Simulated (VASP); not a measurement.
# Si: single point with PBE

Si:

```
CELL_PARAMETERS angstrom
0.00000 2.71547 2.71547
2.71547 0.00000 2.71547
2.71547 2.71547 0.00000
ATOMIC_POSITIONS crystal
Si 0.41714 0.58286 0.41714
Si 0.75000 0.75000 0.75000
```

This cell differs from its parent crystal: atom 1 (Si) moved by (-0.450, +0.000) A along y and z.

| Item | Value |
| --- | --- |
| Program | VASP 6.6.1 |
| Task | single point |
| Functional | PBE |
| Potentials or basis | VASP PAW PBE potentials, release 64 (Si) |
| Cutoff | 520 eV |
| k mesh | 10 × 10 × 10 |
| Occupations | gaussian, width 0.05 eV |
| Spin | no spin polarisation |
| Dipole correction | no |
| Further INCAR settings | ALGO = Normal; EDIFF = 1e-07; NBANDS = 11 |

| Item | Value |
| --- | --- |
| Pressure | 8.3 GPa |
| Largest force | 4.759 eV/Å |
| Band gap on the k mesh | zero (band 4 reaches 7.47 eV, above the bottom of band 5 at 5.46 eV) |

Forces on the atoms (eV/Å):
```
Si   0.000  4.759  0.000
Si   0.000 -4.759  0.000
```

Stress tensor (GPa, compression positive):
```
 12.62   0.00 -20.64
  0.00  -0.29   0.00
-20.64   0.00  12.62
```

Levels at points of the mesh, in eV from the Fermi level:
```
           k point  band 2  band 3  band 4  band 5  band 6  band 7
(0.00, 0.00, 0.00)   -2.44    0.04    0.88    1.55    1.65    2.66
(0.50, 0.00, 0.00)   -8.50   -2.06   -0.57    1.01    1.86    4.48
(0.00, 0.50, 0.00)   -6.53   -3.12   -0.41    0.68    1.28    3.58
(0.50, 0.50, 0.00)   -8.59   -2.99   -2.99   -0.08   -0.08    9.16
(0.50, 0.00, 0.50)   -6.95   -4.25   -2.85   -0.78    1.17    9.22
```

It took 36 s on 1 thread of Intel(R) Xeon(R) 6975P-C (Granite Rapids), on a shared host, peak memory 0.19 GiB.

Caveat: the cell differs from its parent crystal (atom 1 (Si) moved by (-0.450, +0.000) A along y and z); forces of over 1 eV/Å act on the atoms, so gaps and moduli don't describe the material at rest.
